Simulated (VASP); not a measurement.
Wanted: the native input for a VASP 6.6.1 run.

```yaml
Task: single point
Functional: r2SCAN
Potentials_or_basis: VASP PAW PBE potentials, release 64 (La, In_d, Au)
Cutoff: 520 eV
k_mesh: 5 × 5 × 7
Occupations: fermi-dirac, width 0.1 eV
Spin: no spin polarisation
Dipole_correction: no
Further_INCAR_settings: ALGO = Normal; EDIFF = 1e-06; NBANDS = 62
```

Crystal: LaInAu.

```
La In Au
1.0
     7.82686    0.00000    0.00000
    -3.91343    6.77826    0.00000
     0.00000    0.00000    4.31723
La In Au
3 3 3
Direct
  0.58577 0.00000 0.50000
  0.41423 0.41423 0.50000
  0.00000 0.58577 0.50000
  0.24577 0.00000 0.00000
  0.75423 0.75423 0.00000
  0.00000 0.24577 0.00000
  0.00000 0.00000 0.50000
  0.33333 0.66667 0.00000
  0.66667 0.33333 0.00000
```

One way to write it, as run:

POSCAR

```
LaInAu
1.0
    7.8268621339      0.0000000000      0.0000000000
   -3.9134310669      6.7782614398      0.0000000000
    0.0000000000      0.0000000000      4.3172287047
La In Au
3 3 3
Direct
    0.5857740638      0.0000000000      0.5000000000
    0.4142259362      0.4142259362      0.5000000000
    0.0000000000      0.5857740638      0.5000000000
    0.2457717133      0.0000000000      0.0000000000
    0.7542282867      0.7542282867      0.0000000000
    0.0000000000      0.2457717133      0.0000000000
    0.0000000000      0.0000000000      0.5000000000
    0.3333333333      0.6666666667      0.0000000000
    0.6666666667      0.3333333333      0.0000000000
```

INCAR.step1

```
PREC = Accurate
ENCUT = 520
ISMEAR = -1
SIGMA = 0.1
LREAL = F
LASPH = T
NELM = 100
NBANDS = 62
GGA = PE
ALGO = Normal
EDIFF = 1E-4
LWAVE = T
LCHARG = F
```

INCAR.step2

```
PREC = Accurate
ENCUT = 520
EDIFF = 1E-6
ISMEAR = -1
SIGMA = 0.1
LREAL = F
LASPH = T
NELM = 100
ALGO = Normal
ISIF = 2
LWAVE = F
LCHARG = T
METAGGA = R2SCAN
LMIXTAU = T
LELF = T
LVHAR = T
NBANDS = 62
ISTART = 1
```

KPOINTS

```
regular mesh
0
Gamma
  5 5 7
```

Potentials or basis: VASP PAW PBE potentials, release 64 (La, In_d, Au).

Run with:

```sh
$ cat potpaw_PBE.64/La/POTCAR potpaw_PBE.64/In_d/POTCAR potpaw_PBE.64/Au/POTCAR > POTCAR
$ cp INCAR.step1 INCAR
$ mpirun -np 1 vasp_std > vasp.out
$ cp INCAR.step2 INCAR
$ mpirun -np 1 vasp_std > vasp.out
```

Results of the run:

* Pressure: 0.0 GPa
* Largest force: 0.003 eV/Å
* Band gap on the k mesh: zero (an odd number of electrons rules out a gap without spin polarisation)

Caveat: the PAW data sets were made with another functional, which shifts forces and pressure a little; spin-orbit coupling is left out, which moves the levels of the heavy elements.

Run time: 16 min on 1 thread of Intel(R) Xeon(R) Platinum 8559C (Emerald Rapids), with other jobs on the host, peak memory 0.54 GiB.
